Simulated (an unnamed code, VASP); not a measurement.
# Cross-check of BN between VASP and the unnamed code

One calculation is typed for both programs; each brings its own data sets. How far apart do they land? The cell is taken from a series of runs on this material, whose earlier steps may have relaxed, scaled, displaced or heated it; both programs get it as it stands.

Calculated with the unnamed code; plane waves, with VASP 6.6.1 beside it; PBE.

## 1. The starting structure

It takes space group I-4m2 (No. 119, tetragonal). Conventional cell: a = 2.588 Å, b = 2.588 Å, c = 3.608 Å, α = 90.00°, β = 90.00°, γ = 90.00°. Nearest to B lie 4 N at 1.58 Å. Nearest to N lie 4 B at 1.58 Å. Farther neighbours and most contacts between anions are not listed.

Coordinates:

```cif
data_structure
_symmetry_space_group_name_H-M 'P 1'
_symmetry_Int_Tables_number 1
_cell_length_a 2.5700
_cell_length_b 2.5700
_cell_length_c 2.5882
_cell_angle_alpha 59.764
_cell_angle_beta 59.764
_cell_angle_gamma 60.471
_cell_volume 12.09
loop_
_atom_site_label
_atom_site_type_symbol
_atom_site_fract_x
_atom_site_fract_y
_atom_site_fract_z
_atom_site_occupancy
B1 B 0.00000 0.00000 0.00000 1
N2 N 0.25000 0.25000 0.25000 1
```

## 2. VASP: zone-centre phonons, PBE, pair 1

Second derivatives magnify differences that forces hide, and they need a tight electronic threshold.

Lines of VASP's logs that name or quote its potential files are left out.

Input file INCAR:

```
SYSTEM = BN
PREC = Accurate
ENCUT = 600
EDIFF = 1E-08
NELM = 120
ISMEAR = 0
SIGMA = 0.01
LREAL = .FALSE.
ALGO = Normal
GGA = PE
NBANDS = 10
LORBIT = 11
LWAVE = .FALSE.
LCHARG = .FALSE.
ISIF = 2
IBRION = 8
LEPSILON = .TRUE.
LASPH = .TRUE.
GGA_COMPAT = .FALSE.
EFERMI = MIDGAP
KPAR = 2
```

Input file POSCAR:

```
BN
1.0
    0.0000000000      1.8301632586      1.8042117669
    1.8301632586      0.0000000000      1.8042117669
    1.8301632586      1.8301632586      0.0000000000
B N
1 1
Direct
    0.0000000000      0.0000000000      0.0000000000
    0.2500000000      0.2500000000      0.2500000000
```

Input file KPOINTS:

```
Automatic mesh
0
Gamma
12 12 12
0 0 0
```

Potentials, in the order of the species: B and N (PBE family, release 64).

The run is started by

```bash
$ mpirun -np 2 vasp_std
```

Numbers of over 12 decimals in the logs are rounded to 6 here.

The log of the run:

```text
[banner, memory and clock lines left out]
running    2 mpi-ranks, on    1 nodes
 distrk:  each k-point on    1 cores,    2 groups
 distr:  one band on    1 cores,    1 groups

 POSCAR found type information on POSCAR B N
 POSCAR found :  2 types and       2 ions
 LDA part: xc-table for (Slater+PW92), standard interpolation
 POSCAR, INCAR and KPOINTS ok, starting setup
 FFT: planning ... GRIDC
 FFT: planning ... GRID_SOFT
 FFT: planning ... GRID
 WAVECAR not read
 entering main loop
       N       E                     dE             d eps       ncg     rms          rms(c)
DAV:   1     0.144730963343E+02    0.14473E+02   -0.54026E+03  3364   0.885E+02
DAV:   2    -0.177765917289E+02   -0.32250E+02   -0.31349E+02  3902   0.194E+02
DAV:   3    -0.183787212619E+02   -0.60213E+00   -0.60111E+00  3874   0.235E+01
DAV:   4    -0.183796273861E+02   -0.90612E-03   -0.90609E-03  3588   0.953E-01
DAV:   5    -0.183796283577E+02   -0.97155E-06   -0.97156E-06  3748   0.324E-02    0.655E+00
DAV:   6    -0.175276064717E+02    0.85202E+00   -0.30846E+00  4174   0.114E+01    0.317E+00
DAV:   7    -0.174622971170E+02    0.65309E-01   -0.86090E-02  3572   0.266E+00    0.187E+00
DAV:   8    -0.174486444798E+02    0.13653E-01   -0.36519E-02  3708   0.150E+00    0.183E-01
DAV:   9    -0.174488419873E+02   -0.19751E-03   -0.83598E-04  3496   0.268E-01    0.764E-02
DAV:  10    -0.174489232616E+02   -0.81274E-04   -0.11769E-04  3568   0.105E-01    0.148E-02
DAV:  11    -0.174489284742E+02   -0.52125E-05   -0.92028E-06  3828   0.266E-02    0.943E-03
DAV:  12    -0.174489285081E+02   -0.33934E-07   -0.17145E-06  3684   0.100E-02    0.642E-04
DAV:  13    -0.174489285048E+02    0.33063E-08   -0.27353E-08  3686   0.173E-03
   1 F= -.17448929E+02 E0= -.17448929E+02  d E =0.000000E+00
 Linear response reoptimize wavefunctions to high precision
DAV:   1    -0.174489285234E+02   -0.18581E-07   -0.32074E-09  3528   0.514E-04
DAV:   2    -0.174489285233E+02    0.16030E-10   -0.14470E-11  2024   0.449E-05
 Linear response G [H, r] |phi>, progress :
  Direction:   1
       N       E                     dE             d eps       ncg     rms
RMM:   1    -0.343068134824E+02   -0.34307E+02   -0.11868E+00  7586   0.543E+01
RMM:   2    -0.307088178902E+02    0.35980E+01   -0.96333E-01  5182   0.112E+01
RMM:   3    -0.307294381856E+02   -0.20620E-01    0.18368E-03  5497   0.528E-01
RMM:   4    -0.307300326393E+02   -0.59445E-03    0.33066E-04  5793   0.351E-02
RMM:   5    -0.307300654553E+02   -0.32816E-04    0.22974E-05  5662   0.290E-03
RMM:   6    -0.307300675960E+02   -0.21407E-05    0.17713E-06  5027   0.361E-04
RMM:   7    -0.307300677527E+02   -0.15672E-06    0.20680E-07  4187   0.177E-04
RMM:   8    -0.307300677543E+02   -0.15394E-08    0.20965E-07  4020   0.166E-04
RMM:   9    -0.307300677571E+02   -0.27888E-08    0.17091E-07  3893   0.166E-04
RMM:  10    -0.307300677552E+02    0.19009E-08    0.13051E-07  3556   0.166E-04
 Linear response G [H, r] |phi>, progress :
  Direction:   2
       N       E                     dE             d eps       ncg     rms
RMM:   1    -0.293830293550E+02   -0.29383E+02    0.30406E+01  7424   0.526E+01
RMM:   2    -0.283022043714E+02    0.10808E+01   -0.79386E-01  5160   0.101E+01
RMM:   3    -0.283206704984E+02   -0.18466E-01    0.12689E-03  5474   0.500E-01
RMM:   4    -0.283212129114E+02   -0.54241E-03    0.30346E-04  5840   0.339E-02
RMM:   5    -0.283212431663E+02   -0.30255E-04    0.20934E-05  5666   0.290E-03
RMM:   6    -0.283212451699E+02   -0.20036E-05    0.11355E-06  5048   0.348E-04
RMM:   7    -0.283212453317E+02   -0.16183E-06   -0.47786E-07  4167   0.165E-04
RMM:   8    -0.283212453357E+02   -0.39655E-08   -0.51612E-07  4077   0.153E-04
RMM:   9    -0.283212453395E+02   -0.38211E-08   -0.55833E-07  3983   0.153E-04
RMM:  10    -0.283212453346E+02    0.49121E-08   -0.48658E-07  3585   0.153E-04
 Linear response G [H, r] |phi>, progress :
  Direction:   3
       N       E                     dE             d eps       ncg     rms
RMM:   1    -0.318645652410E+02   -0.31865E+02    0.15731E+01  7354   0.536E+01
RMM:   2    -0.295249480973E+02    0.23396E+01   -0.10011E+00  5141   0.107E+01
RMM:   3    -0.295327457545E+02   -0.77977E-02   -0.35577E-03  5456   0.517E-01
RMM:   4    -0.295328394232E+02   -0.93669E-04    0.14263E-05  5800   0.348E-02
RMM:   5    -0.295328428246E+02   -0.34013E-05    0.19217E-06  5605   0.293E-03
RMM:   6    -0.295328430319E+02   -0.20733E-06    0.73975E-08  5011   0.329E-04
RMM:   7    -0.295328430482E+02   -0.16326E-07   -0.78697E-08  4086   0.137E-04
RMM:   8    -0.295328430480E+02    0.22944E-09   -0.97832E-08  3966   0.125E-04
 Linear response to external field (no local field effect), progress :
  Direction:   1
       N       E                     dE             d eps       ncg     rms          rms(c)
RMM:   1    -0.136980135996E+00   -0.13698E+00   -0.43554E-01  7348   0.214E+00
RMM:   2    -0.137747805134E+00   -0.76767E-03   -0.46114E-04  5262   0.204E-01
[...]
Direction:   2
       N       E                     dE             d eps       ncg     rms          rms(c)
RMM:   1    -0.112045624349E+00   -0.11205E+00   -0.33461E-01  7326   0.198E+00
RMM:   2    -0.112682013861E+00   -0.63639E-03   -0.38993E-04  5255   0.192E-01
RMM:   3    -0.112683454440E+00   -0.14406E-05   -0.83521E-07  5392   0.820E-03
[...]
dielectric tensor                  component  2 :     0.425     4.654     0.028
 Linear response to external field, progress :
  Direction:   3
       N       E                     dE             d eps       ncg     rms          rms(c)
RMM:   1    -0.122113040247E+00   -0.12211E+00   -0.37284E-01 12447   0.204E+00
RMM:   2    -0.122837059061E+00   -0.72402E-03   -0.44051E-04  9091   0.197E-01    0.598E-01
RMM:   3    -0.122103007481E+00    0.73405E-03   -0.91548E-04  9173   0.234E-01    0.361E-01
RMM:   4    -0.128748503346E+00   -0.66455E-02   -0.13528E-03  9213   0.293E-01    0.455E-02
RMM:   5    -0.129675120714E+00   -0.92662E-03   -0.23565E-05  9264   0.418E-02    0.461E-03
RMM:   6    -0.129709497195E+00   -0.34376E-04   -0.16145E-07  9484   0.398E-03    0.251E-03
RMM:   7    -0.129737924568E+00   -0.28427E-04   -0.13081E-07  9281   0.364E-03    0.156E-04
RMM:   8    -0.129738494997E+00   -0.57043E-06   -0.17130E-10  8298   0.115E-04    0.499E-05
RMM:   9    -0.129738516266E+00   -0.21269E-07   -0.11808E-10  7715   0.106E-04    0.525E-06
 change of polarisation eV/A/(eV/A) component  3 :     0.067     0.008     0.240
 dielectric tensor                  component  3 :     1.006     0.126     4.586
 Linear response DOF=           4
 Linear response progress:
  Degree of freedom:   1/  4
       N       E                     dE             d eps       ncg     rms          rms(c)
RMM:   1    -0.406446725141E-01   -0.40645E-01   -0.23251E-02 24299   0.143E+00
RMM:   2    -0.354850505864E-01    0.51596E-02   -0.90546E-04 14630   0.331E-01    0.132E-01
RMM:   3    -0.354769410992E-01    0.81095E-05   -0.67763E-05 15397   0.701E-02    0.754E-02
RMM:   4    -0.357169685063E-01   -0.24003E-03   -0.10367E-04 15457   0.827E-02    0.748E-03
RMM:   5    -0.356941156193E-01    0.22853E-04   -0.10593E-06 15749   0.108E-02    0.111E-03
RMM:   6    -0.356889963146E-01    0.51193E-05   -0.22307E-08 15852   0.123E-03    0.448E-04
RMM:   7    -0.356857850146E-01    0.32113E-05   -0.33193E-08 15991   0.754E-04    0.695E-05
RMM:   8    -0.356858574460E-01   -0.72431E-07   -0.33233E-08 16081   0.772E-05    0.983E-06
RMM:   9    -0.356858160228E-01    0.41423E-07   -0.34106E-08 16259   0.168E-05    0.253E-06
RMM:  10    -0.356858156551E-01    0.36769E-09   -0.34357E-08 14748   0.781E-06    0.380E-07
 first order change of Fermi-energy  -0.10541E-04
 force on displaced ion       1 direction 1 : -22.763   0.000   0.000
 Born effective charge ion    1 direction 1 :   1.933   0.000   0.000
 Linear response progress:
  Degree of freedom:   2/  4
       N       E                     dE             d eps       ncg     rms          rms(c)
RMM:   1    -0.396937343155E-01   -0.39694E-01   -0.19471E-02 13824   0.141E+00
RMM:   2    -0.352816542881E-01    0.44121E-02   -0.85834E-04  8610   0.320E-01    0.130E-01
RMM:   3    -0.352727023216E-01    0.89520E-05   -0.67117E-05  8983   0.681E-02    0.744E-02
RMM:   4    -0.355020948886E-01   -0.22939E-03   -0.97673E-05  9008   0.815E-02    0.715E-03
RMM:   5    -0.354773163772E-01    0.24779E-04   -0.10947E-06  9196   0.105E-02    0.107E-03
RMM:   6    -0.354721964451E-01    0.51199E-05   -0.95554E-09  9247   0.121E-03    0.428E-04
RMM:   7    -0.354691706067E-01    0.30258E-05   -0.43505E-09  9312   0.714E-04    0.688E-05
RMM:   8    -0.354692381114E-01   -0.67505E-07    0.54275E-11  9386   0.804E-05    0.898E-06
RMM:   9    -0.354692014493E-01    0.36662E-07   -0.11355E-10  9523   0.168E-05    0.261E-06
RMM:  10    -0.354692014284E-01    0.20979E-10   -0.38516E-10  8546   0.840E-06    0.419E-07
 first order change of Fermi-energy   0.86865E-04
 force on displaced ion       1 direction 3 :  -0.000  -0.000 -23.181
 Born effective charge ion    1 direction 3 :   0.000   0.000   1.893
 Linear response progress:
  Degree of freedom:   3/  4
       N       E                     dE             d eps       ncg     rms          rms(c)
RMM:   1    -0.231475856363E+00   -0.23148E+00    0.13014E-01 20078   0.336E+00
RMM:   2    -0.226844378198E+00    0.46315E-02   -0.24793E-03 14462   0.548E-01    0.217E-01
RMM:   3    -0.227981713005E+00   -0.11373E-02   -0.36399E-04 14184   0.154E-01    0.118E-01
RMM:   4    -0.230094380245E+00   -0.21127E-02   -0.35172E-04 13743   0.152E-01    0.243E-02
RMM:   5    -0.230154727286E+00   -0.60347E-04   -0.73016E-06 15913   0.300E-02    0.150E-03
RMM:   6    -0.230165145211E+00   -0.10418E-04   -0.75446E-08 15517   0.183E-03    0.592E-04
RMM:   7    -0.230159897981E+00    0.52472E-05   -0.83002E-09 16043   0.801E-04    0.567E-05
RMM:   8    -0.230160171598E+00   -0.27362E-06    0.36760E-09 15041   0.715E-05    0.299E-05
RMM:   9    -0.230160058343E+00    0.11326E-06    0.35416E-09 16105   0.602E-05    0.320E-06
RMM:  10    -0.230160072848E+00   -0.14506E-07    0.38830E-09 15204   0.172E-05    0.833E-07
RMM:  11    -0.230160077931E+00   -0.50828E-08    0.37521E-09 14184   0.160E-05    0.101E-07
 first order change of Fermi-energy   0.38833E-04
 force on displaced ion       2 direction 1 : -22.769   0.000  -0.000
 Born effective charge ion    2 direction 1 :  -1.932   0.000   0.000
 Linear response progress:
  Degree of freedom:   4/  4
       N       E                     dE             d eps       ncg     rms          rms(c)
RMM:   1    -0.231409250675E+00   -0.23141E+00    0.12500E-01 11631   0.335E+00
RMM:   2    -0.226871832844E+00    0.45374E-02   -0.24680E-03  8551   0.543E-01    0.214E-01
RMM:   3    -0.228018861709E+00   -0.11470E-02   -0.34975E-04  8290   0.152E-01    0.117E-01
RMM:   4    -0.230122314570E+00   -0.21035E-02   -0.33662E-04  8006   0.150E-01    0.243E-02
RMM:   5    -0.230189662199E+00   -0.67348E-04   -0.71916E-06  9275   0.296E-02    0.149E-03
RMM:   6    -0.230198876531E+00   -0.92143E-05   -0.47929E-08  9023   0.176E-03    0.587E-04
RMM:   7    -0.230193618431E+00    0.52581E-05   -0.69872E-09  9345   0.799E-04    0.556E-05
RMM:   8    -0.230193904927E+00   -0.28650E-06   -0.35536E-10  8801   0.688E-05    0.290E-05
RMM:   9    -0.230193808003E+00    0.96924E-07   -0.32904E-10  9399   0.554E-05    0.315E-06
RMM:  10    -0.230193820033E+00   -0.12030E-07   -0.24599E-10  8925   0.135E-05    0.115E-06
RMM:  11    -0.230193828074E+00   -0.80418E-08   -0.11511E-10  8311   0.130E-05    0.179E-07
 first order change of Fermi-energy   0.91693E-03
 force on displaced ion       2 direction 3 :  -0.000  -0.000 -23.184
 Born effective charge ion    2 direction 3 :   0.000   0.000  -1.892
 Born effective charges drift removed
 Linear response finished
```

From OUTCAR (step 2):

```text
ion  position               nearest neighbor table
   1  0.000  0.000  0.000-   2 1.58   2 1.58   2 1.58   2 1.58
   2  0.250  0.250  0.250-   1 1.58   1 1.58   1 1.58   1 1.58

  LATTYP: Found a body centered tetragonal cell.
 ALAT       =     2.5882417017
 C/A-ratio  =     1.3941601866

 Subroutine GETGRP returns: Found  8 space group operations
 (whereof  8 operations were pure point group operations)

The static configuration has the point symmetry D_2d.

 Found    163 irreducible k-points:

   k-points           NKPTS =    163   k-points in BZ     NKDIM =    163   number of bands    NBANDS=     10

   dimension x,y,z NGX =    24 NGY =   24 NGZ =   24
   dimension x,y,z NGXF=    48 NGYF=   48 NGZF=   48

   ENCUT  =  600.0 eV  44.10 Ry    6.64 a.u.   5.13  5.13  5.17*2*pi/ulx,y,z

   NELECT =       8.0000    total number of electrons

 k-points in reciprocal lattice and weights: Automatic mesh
   0.00000000  0.00000000  0.00000000       0.001
   0.08333333 -0.00000000  0.00000000       0.005
   0.16666667  0.00000000  0.00000000       0.005
   0.25000000  0.00000000  0.00000000       0.005
   0.33333333  0.00000000  0.00000000       0.005
   0.41666667  0.00000000  0.00000000       0.005
   0.50000000  0.00000000  0.00000000       0.002
   0.08333333  0.08333333  0.00000000       0.001
   0.16666667  0.08333333  0.00000000       0.005
[...]
-0.33333333  0.16666667  0.50000000       0.002
  -0.25000000  0.25000000  0.50000000       0.001

 average (electrostatic) potential at core
       1 -24.7930       2 -60.6592

  Total       -0.6289120     -0.6289120      0.0069053      0.0000000     -0.0000000      0.0000000
  in kB      -83.3687539    -83.3687539      0.9153646      0.0000000     -0.0000000      0.0000000
  external PRESSURE =     -55.2740477 kB  Pullay stress =       0.0000000 kB

  energy-cutoff  :      600.00
  volume of cell :       12.09
      direct lattice vectors                 reciprocal lattice vectors
     0.000000000  1.830163259  1.804211767    -0.273199671  0.273199671  0.277129331
     1.830163259  0.000000000  1.804211767     0.273199671 -0.273199671  0.277129331
     1.830163259  1.830163259  0.000000000     0.273199671  0.273199671 -0.277129331

 POSITION                                       TOTAL-FORCE (eV/Angst)
 -----------------------------------------------------------------------------------
      0.00000      0.00000      0.00000         0.000000      0.000000     -0.000000
      0.91508      0.91508      0.90211        -0.000000     -0.000000      0.000000
 -----------------------------------------------------------------------------------
    total drift:                                0.000000      0.000000      0.000000

 MACROSCOPIC STATIC DIELECTRIC TENSOR (including local field effects in DFT)
 ------------------------------------------------------
           4.654097     0.000000     0.000000
          -0.000000     4.654097    -0.000000
           0.000000     0.000000     4.586135
 ------------------------------------------------------

 PIEZOELECTRIC TENSOR (including local field effects)  for field in x, y, z        (C/m^2)
          XX          YY          ZZ          XY          YZ          ZX
  --------------------------------------------------------------------------------
  x     0.00000     0.00000     0.00000     0.00000    -1.03671     0.00000
  y     0.00000     0.00000     0.00000     0.00000     0.00000    -1.03671
  z     0.00000     0.00000     0.00000    -1.04183     0.00000     0.00000

 BORN EFFECTIVE CHARGES (including local field effects) (in |e|, cummulative output)
 ---------------------------------------------------------------------------------
 ion    1
    1     1.93209     0.00000     0.00000
    2     0.00000     1.93209     0.00000
    3     0.00000     0.00000     1.89232
 ion    2
    1    -1.93209     0.00000     0.00000
    2     0.00000    -1.93209    -0.00000
    3     0.00000     0.00000    -1.89232

 Eigenvectors and eigenvalues of the dynamical matrix
 ----------------------------------------------------

   1 f  =   30.475117 THz   191.480807 2PiTHz 1016.540482 cm-1   126.034900 meV
             X         Y         Z           dx          dy          dz
      0.000000  0.000000  0.000000     0.000000    0.000000    0.751169
      0.915082  0.915082  0.902106     0.000000    0.000000   -0.660110

   2 f  =   30.200299 THz   189.754077 2PiTHz 1007.373550 cm-1   124.898346 meV
             X         Y         Z           dx          dy          dz
      0.000000  0.000000  0.000000     0.751147    0.000000    0.000000
      0.915082  0.915082  0.902106    -0.660135    0.000000    0.000000

   3 f  =   30.200299 THz   189.754077 2PiTHz 1007.373550 cm-1   124.898346 meV
             X         Y         Z           dx          dy          dz
      0.000000  0.000000  0.000000     0.000000    0.751147    0.000000
      0.915082  0.915082  0.902106     0.000000   -0.660135    0.000000

   4 f/i=    0.000895 THz     0.005625 2PiTHz    0.029861 cm-1     0.003702 meV
             X         Y         Z           dx          dy          dz
      0.000000  0.000000  0.000000     0.000000    0.000000   -0.660110
      0.915082  0.915082  0.902106     0.000000    0.000000   -0.751169

   5 f/i=    0.001882 THz     0.011824 2PiTHz    0.062771 cm-1     0.007783 meV
             X         Y         Z           dx          dy          dz
      0.000000  0.000000  0.000000     0.000000   -0.660135    0.000000
      0.915082  0.915082  0.902106     0.000000   -0.751147    0.000000

   6 f/i=    0.001882 THz     0.011824 2PiTHz    0.062771 cm-1     0.007783 meV
             X         Y         Z           dx          dy          dz
      0.000000  0.000000  0.000000    -0.660135    0.000000    0.000000
      0.915082  0.915082  0.902106    -0.751147    0.000000    0.000000

 MACROSCOPIC STATIC DIELECTRIC TENSOR IONIC CONTRIBUTION
 ------------------------------------------------------
           2.454885    -0.000000     0.000000
          -0.000000     2.454885    -0.000000
           0.000000    -0.000000     2.312604
 ------------------------------------------------------

 ELASTIC MODULI CONTR FROM IONIC RELAXATION (kBar)
 Direction    XX          YY          ZZ          XY          YZ          ZX
 --------------------------------------------------------------------------------
 XX           0.0000      0.0000      0.0000      0.0000      0.0000      0.0000
 YY           0.0000      0.0000      0.0000      0.0000      0.0000      0.0000
 ZZ           0.0000      0.0000      0.0000      0.0000      0.0000      0.0000
 XY           0.0000      0.0000      0.0000     -3.1197     -0.0000      0.0000
 YZ           0.0000      0.0000      0.0000     -0.0000     -1.4182      0.0000
 ZX           0.0000      0.0000      0.0000      0.0000      0.0000     -2.4506
 --------------------------------------------------------------------------------

 PIEZOELECTRIC TENSOR IONIC CONTR  for field in x, y, z        (C/m^2)
          XX          YY          ZZ          XY          YZ          ZX
  --------------------------------------------------------------------------------
  x     0.00000     0.00000     0.00000     0.00000     0.05552    -0.00000
  y     0.00000     0.00000     0.00000    -0.00000    -0.00000     0.07298
  z     0.00000     0.00000     0.00000     0.07992     0.00000    -0.00000
```

Energies printed during the response cycles are not total energies of the cell.

(Continued in part 2 of 3.)

[Lines on the potential files, build, host, timing and source positions are cut from VASP's logs without a mark.]

[Logs are printed without paths, hosts, clocks, repeated set-up lines and the standing remarks that a program may print on its own settings, such as how far it seeks lower states.]

[Hosts, paths, dates, database ids (printed as entryN), source tags and the programs' standing remarks are cut or masked in the printed files.]

[VASP runs that did not converge can be left out without a line of their own.]
